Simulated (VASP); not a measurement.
# HW18Se36 (a cell with a defect) in VASP: single point with PBE

Aim: the single point of HW18Se36 (a cell with a defect) with PBE.

Program: VASP 6.6.1. These are calculated values, not measurements. Logs are shortened: lines on timing, memory, paths and dates and some standing lists are left out, and cuts for length are marked.

### Step 1. The cell of the first run

The cell holds a defect, 55 atoms: a = 9.750 Å, b = 9.750 Å, c = 12.826 Å, α = 90.00°, β = 90.00°, γ = 120.00°.

### Step 2. Single point, PBE

INCAR

```
SYSTEM = HW18Se36
PREC     = Accurate       ! precision mode
ENCUT    = 520            ! plane-wave cutoff, eV
EDIFF    = 1E-6           ! SCF threshold, eV
ISMEAR   = -1             ! smearing method
SIGMA    = 0.01           ! smearing width, eV
LREAL    = Auto         
LASPH    = .TRUE.         ! aspherical terms in the spheres
NELM     = 60             ! most SCF steps
ALGO     = Normal         ! electronic algorithm
ISIF     = 2              ! what is computed and relaxed
LWAVE    = .FALSE.        ! write WAVECAR
LCHARG   = .FALSE.        ! write CHGCAR
GGA      = PE             ! functional
NBANDS   = 268            ! bands
NELECT   = 468.0
```

KPOINTS

```
Automatic mesh
0
Gamma
  1 1 1
  0.25 0.25 0.25
```

POSCAR

```
HW18Se36
1.0
    9.7497821400      0.0000000800      0.0000000000
   -4.8748911500      8.4435589800      0.0000000000
    0.0000000000      0.0000000000     12.8261208300
W Se H
18 36 1
Direct
    0.2254919791      0.1114643700      0.7486378873
    0.1124607398      0.2247758316      0.2488793020
    0.2232951676      0.4416308326      0.7471338472
    0.1121127991      0.5583040282      0.2490431863
    0.2261485475      0.7773197294      0.7482047087
    0.1121749002      0.8915685920      0.2493014094
    0.5591238727      0.1111616509      0.7484506132
    0.4424839598      0.2224546508      0.2503108338
    0.5604090111      0.4430617426      0.7488420020
    0.4440828381      0.5596783271      0.2486806449
    0.5619988040      0.7802738123      0.7472109554
    0.4453832391      0.8915888409      0.2490823252
    0.8923147246      0.1111834395      0.7482457968
    0.7783581455      0.2254291043      0.2493186399
    0.8923917191      0.4444521484      0.7484838267
    0.7812196126      0.5611292523      0.2503919184
    0.8920398914      0.7779766736      0.7486432669
    0.7790070444      0.8912717914      0.2488789122
    0.1145788846      0.2217020092      0.8813203267
    0.2202862106      0.1128736099      0.3827872874
    0.1136617759      0.2193469597      0.6147428443
    0.2227016225      0.1138998359      0.1161279408
    0.1155779016      0.5543468106      0.8807195215
    0.2213222192      0.4471087359      0.3815527754
    0.1142484524      0.5550414229      0.6154078934
    0.2223970615      0.4477211554      0.1159187583
    0.1152714724      0.8880981359      0.8808948668
    0.2227524116      0.7808679963      0.3819248286
    0.1151844878      0.8883422273      0.6160695899
    0.2226033317      0.7811780551      0.1162384964
    0.4482875445      0.2212055329      0.8816199496
    0.5559369136      0.1134213615      0.3820877774
    0.4479150534      0.2203485484      0.6159577089
    0.5554248008      0.1148958582      0.1168434338
    0.4483484902      0.5550790816      0.8789798685
    0.5547764735      0.4489328451      0.3807663334
    0.4497375793      0.5537911176      0.6167379136
    0.5561454950      0.4476660807      0.1185470666
    0.4490797489      0.8878493040      0.8806750809
    0.5565795044      0.7823768355      0.3815601821
    0.4485738200      0.8893410921      0.6154400153
    0.5561945683      0.7815331155      0.1159023854
    0.7819059374      0.2215816745      0.8812967030
    0.8893133026      0.1143877755      0.3814431553
    0.7817600960      0.2218803637      0.6156115403
    0.8892186351      0.1146366042      0.1166190479
    0.7820920389      0.5550314682      0.8815993666
    0.8902590229      0.4476999495      0.3821197434
    0.7831881198      0.5556424665      0.6159709631
    0.8889310374      0.4484056945      0.1167980576
    0.7817876815      0.8888382204      0.8814067909
    0.8908231368      0.7833890833      0.3827996839
    0.7842171267      0.8898894358      0.6147525900
    0.8899345330      0.7810323756      0.1162084795
    0.5023198964      0.5012627933      0.4986974694
```

Potentials or basis: VASP PAW PBE potentials, release 64 (W_sv, Se, H).

The run is started by

```console
$ cat potpaw_PBE.64/W_sv/POTCAR potpaw_PBE.64/Se/POTCAR potpaw_PBE.64/H/POTCAR > POTCAR
$ mpirun -np 1 vasp_std > vasp.out
```

OUTCAR:

```text
SYSTEM = HW18Se36
   PREC = Accurate
   ENCUT = 520
   EDIFF = 1E-6
   ISMEAR = -1
   LREAL = Auto
   LASPH = .TRUE.
   NELM = 60
   ISIF = 2
   GGA = PE
   NELECT = 468.0

 ion  position               nearest neighbor table
   1  0.225  0.111  0.749-  19 2.53  21 2.53  33 2.53  27 2.54  29 2.54  31 2.54   3 3.23  13 3.25
                             9 3.25  17 3.25   7 3.25   5 3.26
   2  0.112  0.225  0.249-  22 2.53  20 2.53  24 2.53  46 2.54  44 2.54  26 2.54   8 3.23   6 3.25
                            10 3.25  18 3.25   4 3.25  14 3.26
   3  0.223  0.442  0.747-  25 2.53  23 2.53  21 2.53  19 2.53  37 2.54  35 2.54  13 3.22   1 3.23
                            15 3.24   5 3.26   9 3.28  11 3.30
   4  0.112  0.558  0.249-  24 2.52  26 2.53  48 2.53  50 2.54  28 2.54  30 2.54  10 3.23  16 3.24
                             6 3.25  12 3.25  14 3.25   2 3.25
   5  0.226  0.777  0.748-  29 2.53  27 2.53  25 2.53  41 2.54  39 2.54  23 2.54  15 3.25   7 3.25
                             3 3.26  11 3.26  17 3.26   1 3.26
   6  0.112  0.892  0.249-  28 2.53  30 2.53  20 2.53  52 2.53  54 2.54  22 2.54   8 3.22  16 3.22
                            18 3.25   2 3.25  12 3.25   4 3.25
   7  0.559  0.111  0.748-  33 2.52  31 2.53  41 2.53  39 2.54  45 2.54  43 2.54   9 3.23  11 3.24
                            13 3.25  15 3.25   5 3.25   1 3.25
   8  0.442  0.222  0.250-  32 2.53  34 2.53  22 2.53  20 2.53  36 2.54  38 2.54   6 3.22   2 3.23
                            12 3.24  14 3.26  10 3.28  16 3.30
   9  0.560  0.443  0.749-  37 2.52  35 2.52  47 2.53  31 2.53  33 2.54  49 2.54   7 3.23  15 3.23
[... 21 lines left out ...]
  21  0.114  0.219  0.615-   1 2.53   3 2.53  13 2.53
  22  0.223  0.114  0.116-   2 2.53   8 2.53   6 2.54
  23  0.116  0.554  0.881-   3 2.53  15 2.54   5 2.54
  24  0.221  0.447  0.382-   4 2.52   2 2.53  10 2.54
[... 9 lines left out ...]
  34  0.555  0.115  0.117-   8 2.53  14 2.54  12 2.54
  35  0.448  0.555  0.879-   9 2.52   3 2.54  11 2.54
  36  0.555  0.449  0.381-  55 1.75  10 2.52  16 2.54   8 2.54
  37  0.450  0.554  0.617-  55 1.75   9 2.52   3 2.54  11 2.54
  38  0.556  0.448  0.119-  10 2.52  16 2.54   8 2.54
  39  0.449  0.888  0.881-  11 2.53   5 2.54   7 2.54
  40  0.557  0.782  0.382-  12 2.52  18 2.53  10 2.54
  41  0.449  0.889  0.615-  11 2.53   7 2.53   5 2.54
  42  0.556  0.782  0.116-  12 2.53  10 2.53  18 2.54
  43  0.782  0.222  0.881-  13 2.53   7 2.54  15 2.54
[... 9 lines left out ...]
  53  0.784  0.890  0.615-  17 2.53  11 2.53  13 2.53
  54  0.890  0.781  0.116-  18 2.53  16 2.53   6 2.54
  55  0.502  0.501  0.499-  36 1.75  37 1.75

  LATTYP: Found a hexagonal cell.
 ALAT       =     9.7497821400
 C/A-ratio  =     1.3155289673

  Lattice vectors:

 A1 = (   9.7497821400,   0.0000000800,   0.0000000000)
 A2 = (  -4.8748911500,   8.4435589800,   0.0000000000)
 A3 = (   0.0000000000,   0.0000000000,  12.8261208300)

Analysis of symmetry for initial positions (statically):
=====================================================================
 Subroutine PRICEL returns:
 Original cell was already a primitive cell.

 Routine SETGRP: Setting up the symmetry group for a
 hexagonal supercell.

 Subroutine GETGRP returns: Found  1 space group operations
 (whereof  1 operations were pure point group operations)
 out of a pool of 24 trial point group operations.

The static configuration has the point symmetry C_1 .

Analysis of symmetry for dynamics (positions and initial velocities):
=====================================================================
 Subroutine PRICEL returns:
 Original cell was already a primitive cell.

 Routine SETGRP: Setting up the symmetry group for a
 hexagonal supercell.

 Subroutine GETGRP returns: Found  1 space group operations
 (whereof  1 operations were pure point group operations)
 out of a pool of 24 trial point group operations.

The dynamic configuration has the point symmetry C_1 .

 Subroutine INISYM returns: Found  1 space group operations
 (whereof  1 operations are pure point group operations),
 and found     1 'primitive' translations

----------------------------------------------------------------------------------------

                                     Primitive cell

  volume of cell :    1055.8830

  direct lattice vectors                    reciprocal lattice vectors
[... 135 lines left out ...]
     0.000000000  0.000000000  0.077965896     0.000000000  0.000000000  1.000000000

  Length of vectors
     0.118433471  0.118433471  0.077965896

  Shift w.r.t. Gamma in fractional coordinates (k-lattice)
     0.250000000  0.250000000  0.250000000

 Subroutine IBZKPT returns following result:
 ===========================================

 Found      6 irreducible k-points:

 Following reciprocal coordinates:
            Coordinates               Weight
  0.250000  0.250000  0.250000      2.000000
 -0.250000  0.500000  0.250000      2.000000
  0.500000  0.250000  0.250000      2.000000
 -0.250000 -0.250000  0.250000      2.000000
  0.250000  0.500000  0.250000      2.000000
  0.500000 -0.250000  0.250000      2.000000
   k-points           NKPTS =      6   k-points in BZ     NKDIM =      6   number of bands    NBANDS=    268
   number of dos      NEDOS =    301   number of ions     NIONS =     55
   total plane-waves  NPLWV = 614400
   dimension x,y,z NGX =    80 NGY =   80 NGZ =   96
   dimension x,y,z NGXF=   160 NGYF=  160 NGZF=  192
   ions per type =              18  36   1
   NGX,Y,Z   is equivalent  to a cutoff of  13.64, 13.64, 12.44 a.u.
   NGXF,Y,Z  is equivalent  to a cutoff of  27.28, 27.28, 24.89 a.u.
 SYSTEM =  HW18Se36
   PREC   = accura    normal or accurate (medium, high low for compatibility)
   ISTART =      0    job   : 0-new  1-cont  2-samecut
   ICHARG =      2    charge: 1-file 2-atom 10-const
   ISPIN  =      1    spin polarized calculation?
   LNONCOLLINEAR =      F non collinear calculations
   LSORBIT =      F    spin-orbit coupling
   LASPH  =      T    aspherical Exc in radial PAW
   ENCUT  =  520.0 eV  38.22 Ry    6.18 a.u.  18.13 18.13 23.85*2*pi/ulx,y,z
   NELM   =     60;   NELMIN=  2; NELMDL= -5     # of ELM steps
   EDIFF  = 0.1E-05   stopping-criterion for ELM
   LREAL  =      T    real-space projection
   EDIFFG = 0.1E-04   stopping-criterion for IOM
   NSW    =      0    number of steps for IOM
   IBRION =     -1    ionic relax: 0-MD 1-quasi-New 2-CG
   NFREE  =      0    steps in history (QN), initial steepest desc. (CG)
   ISIF   =      2    stress and relaxation
   ISYM   =      2    0-nonsym 1-usesym 2-fastsym
   POTIM  = 0.5000    time-step for ionic-motion
   TEBEG  =    0.0;   TEEND  =   0.0 temperature during run
   PSTRESS=    0.0 pullay stress
   NELECT =     468.0000    total number of electrons
   NUPDOWN=      -1.0000    fix difference up-down
   EMIN   =  10.00;   EMAX   =-10.00  energy-range for DOS
   EFERMI =   0.00;   METHOD = LEGACY
   ISMEAR =    -1;   SIGMA  =   0.01  broadening in eV -4-tet -1-fermi 0-gaus
   EFERMI_NEDOS =   21; number of points for ismear=-14 and -15
   IALGO  =     38    algorithm
   IMIX   =      4    mixing-type and parameters
     AMIX     =   0.40;   BMIX     =  1.00
     AMIX_MAG =   1.60;   BMIX_MAG =  1.00
  volume/ion in A,a.u.               =      19.20       129.55
  Fermi-wavevector in a.u.,A,eV,Ry     =   1.248202  2.358760 21.197987  1.558008
  Thomas-Fermi vector in A             =   2.382299
   LORBIT       =      0    0 simple, 1 ext, 2 COOP (PROOUT), +10 PAW based schemes
   GGA     = PE    functional components
   LHFCALC =     F    Hartree Fock is set to
   AEXX    =    0.0000 exact exchange contribution
   IVDW    =     0    specifies the selected vdW correction
   LEPSILON=     F    determine dielectric tensor
   LRPA    =     F    only Hartree local field effects (RPA)
 non-spin polarized calculation
  energy-cutoff  :      520.00
  volume of cell :     1055.88
 maximum number of plane-waves:     28445
 NGX is ok and might be reduce to    80
   NGX = 37   NGY = 37   NGZ = 47

 number of electron     468.0000003 magnetization

 Free energy of the ion-electron system (eV)
  ---------------------------------------------------
  ext. energy  EPLUGINS =         0.00000000
  ---------------------------------------------------
  free energy    TOTEN  =      -396.22329910 eV

  energy without entropy =     -396.22329910  energy(sigma->0) =     -396.22329910

 E-fermi :   6.3805     XC(G=0): -10.9867

 val. band max:        6.1168675567   @ k =  -0.2500  -0.2500   0.2500
 cond. band min:       7.4578463476   @ k =  -0.2500  -0.2500   0.2500
 fundamental gap:      1.3409787909
 Fermi energy:         6.3805333423

 k-point     1 :       0.2500    0.2500    0.2500
  band No.  band energies     occupation
      1     -67.7158      2.00000
      2     -67.7147      2.00000
      3     -67.7133      2.00000
      4     -67.7123      2.00000
      5     -67.6616      2.00000
      6     -67.6608      2.00000
[... 1483 lines left out ...]
    245       8.5649      0.00000
    246       8.6195      0.00000
 [bands above 246 left out]

------------------------ aborting loop because EDIFF is reached ----------------------------------------

  FORCE on cell =-STRESS in cart. coord.  units (eV):
  Direction    XX          YY          ZZ          XY          YZ          ZX
  --------------------------------------------------------------------------------------
  -------------------------------------------------------------------------------------
  Total       28.1311094     27.6503131     15.1306643     -0.3502360     -0.7173443      1.5969077
  in kB       42.6856266     41.9560750     22.9589909     -0.5314416     -1.0884850      2.4231182
  external PRESSURE =      35.8668975 kB  Pullay stress =       0.0000000 kB

 VOLUME and BASIS-vectors are now :
 -----------------------------------------------------------------------------
  energy-cutoff  :      520.00
  volume of cell :     1055.88
      direct lattice vectors                 reciprocal lattice vectors
     9.749782140  0.000000080  0.000000000     0.102566394  0.059216736  0.000000000
    -4.874891150  8.443558980  0.000000000    -0.000000001  0.118433471  0.000000000
     0.000000000  0.000000000 12.826120830     0.000000000  0.000000000  0.077965896

 POSITION                                       TOTAL-FORCE (eV/Angst)
 -----------------------------------------------------------------------------------
      1.65512      0.94116      9.60212         0.133340     -0.089337     -0.004239
      0.00071      1.89791      3.19216        -0.134862      0.069537      0.001250
      0.02418      3.72894      9.58283         0.125572     -0.075409      0.019379
     -1.62860      4.71407      3.19426        -0.133655      0.085606     -0.008495
     -1.58445      6.56334      9.59656         0.146735     -0.083205     -0.014561
     -3.25262      7.52801      3.19757        -0.151238      0.088539      0.032808
[... 47 lines left out ...]
      4.86922      6.59469      1.49050         0.048662     -0.048276     -0.045706
      2.45391      4.23244      6.39635        -0.000771      0.000885      0.000052
 -----------------------------------------------------------------------------------
    total drift:                                0.022282     -0.022938      0.011509

  FREE ENERGIE OF THE ION-ELECTRON SYSTEM (eV)
  ---------------------------------------------------
  free  energy   TOTEN  =      -396.2232990958 eV

  energy  without entropy=     -396.2232990958  energy(sigma->0) =     -396.22329910
```

It took 1.7 h on 1 thread of Intel Xeon Platinum 8259CL at 2.50GHz (Skylake/Cascade Lake), shared host; peak memory 1.9 GiB.

Results:

* Free energy: -396.2233 eV
* Largest force: 0.181 eV/Å

Forces on the atoms (eV/Å):
```
W    0.133 -0.089 -0.004
W   -0.135  0.070  0.001
W    0.126 -0.075  0.019
W   -0.134  0.086 -0.008
W    0.147 -0.083 -0.015
W   -0.151  0.089  0.033
W    0.132 -0.073  0.021
W   -0.119  0.084  0.001
W    0.142 -0.087 -0.002
W   -0.143  0.088  0.001
W    0.120 -0.086  0.000
W   -0.132  0.076 -0.021
W    0.153 -0.090 -0.035
W   -0.150  0.083  0.014
W    0.132 -0.084  0.009
W   -0.123  0.073 -0.019
W    0.132 -0.071 -0.003
W   -0.136  0.087  0.006
Se  -0.051  0.043  0.050
Se   0.083 -0.044  0.012
Se  -0.089  0.042 -0.018
Se   0.063 -0.031 -0.043
Se  -0.072  0.037  0.044
Se   0.065 -0.036  0.062
Se  -0.071  0.026 -0.058
Se   0.064 -0.047 -0.055
Se  -0.061  0.040  0.055
Se   0.070 -0.038  0.046
Se  -0.079  0.043 -0.046
Se   0.084 -0.044 -0.040
Se  -0.067  0.040  0.048
Se   0.063 -0.037  0.053
Se  -0.068  0.042 -0.057
Se   0.060 -0.055 -0.043
Se  -0.069  0.042  0.043
Se   0.046 -0.035  0.049
Se  -0.048  0.029 -0.046
Se   0.070 -0.042 -0.037
Se  -0.055  0.051  0.044
Se   0.066 -0.029  0.054
Se  -0.062  0.033 -0.060
Se   0.071 -0.044 -0.046
Se  -0.085  0.050  0.046
Se   0.072 -0.043  0.041
Se  -0.065  0.045 -0.045
Se   0.062 -0.037 -0.059
Se  -0.060  0.051  0.054
Se   0.071 -0.036  0.054
Se  -0.066  0.042 -0.051
Se   0.071 -0.034 -0.039
Se  -0.060  0.032  0.040
Se   0.076 -0.043  0.009
Se  -0.070  0.038 -0.017
Se   0.049 -0.048 -0.046
H   -0.001  0.001  0.000
```

Levels at points of the mesh, in eV from the Fermi level:
| k point | band 231 | band 232 | band 233 | band 234 | band 235 | band 236 | band 237 | band 238 |
| --- | --- | --- | --- | --- | --- | --- | --- | --- |
| (0.25, 0.25, 0.25) | -0.45 | -0.43 | -0.28 | -0.26 | 1.08 | 1.39 | 1.47 | 1.63 |

Caveat: the k points lie up to 0.74 Å⁻¹ apart; the cell carries a net charge on a neutralising background, which shifts energy and pressure; the cell is charged against a uniform background, so pressure and absolute levels hang on convention; spin-orbit coupling is left out, which moves the levels of the heavy elements.
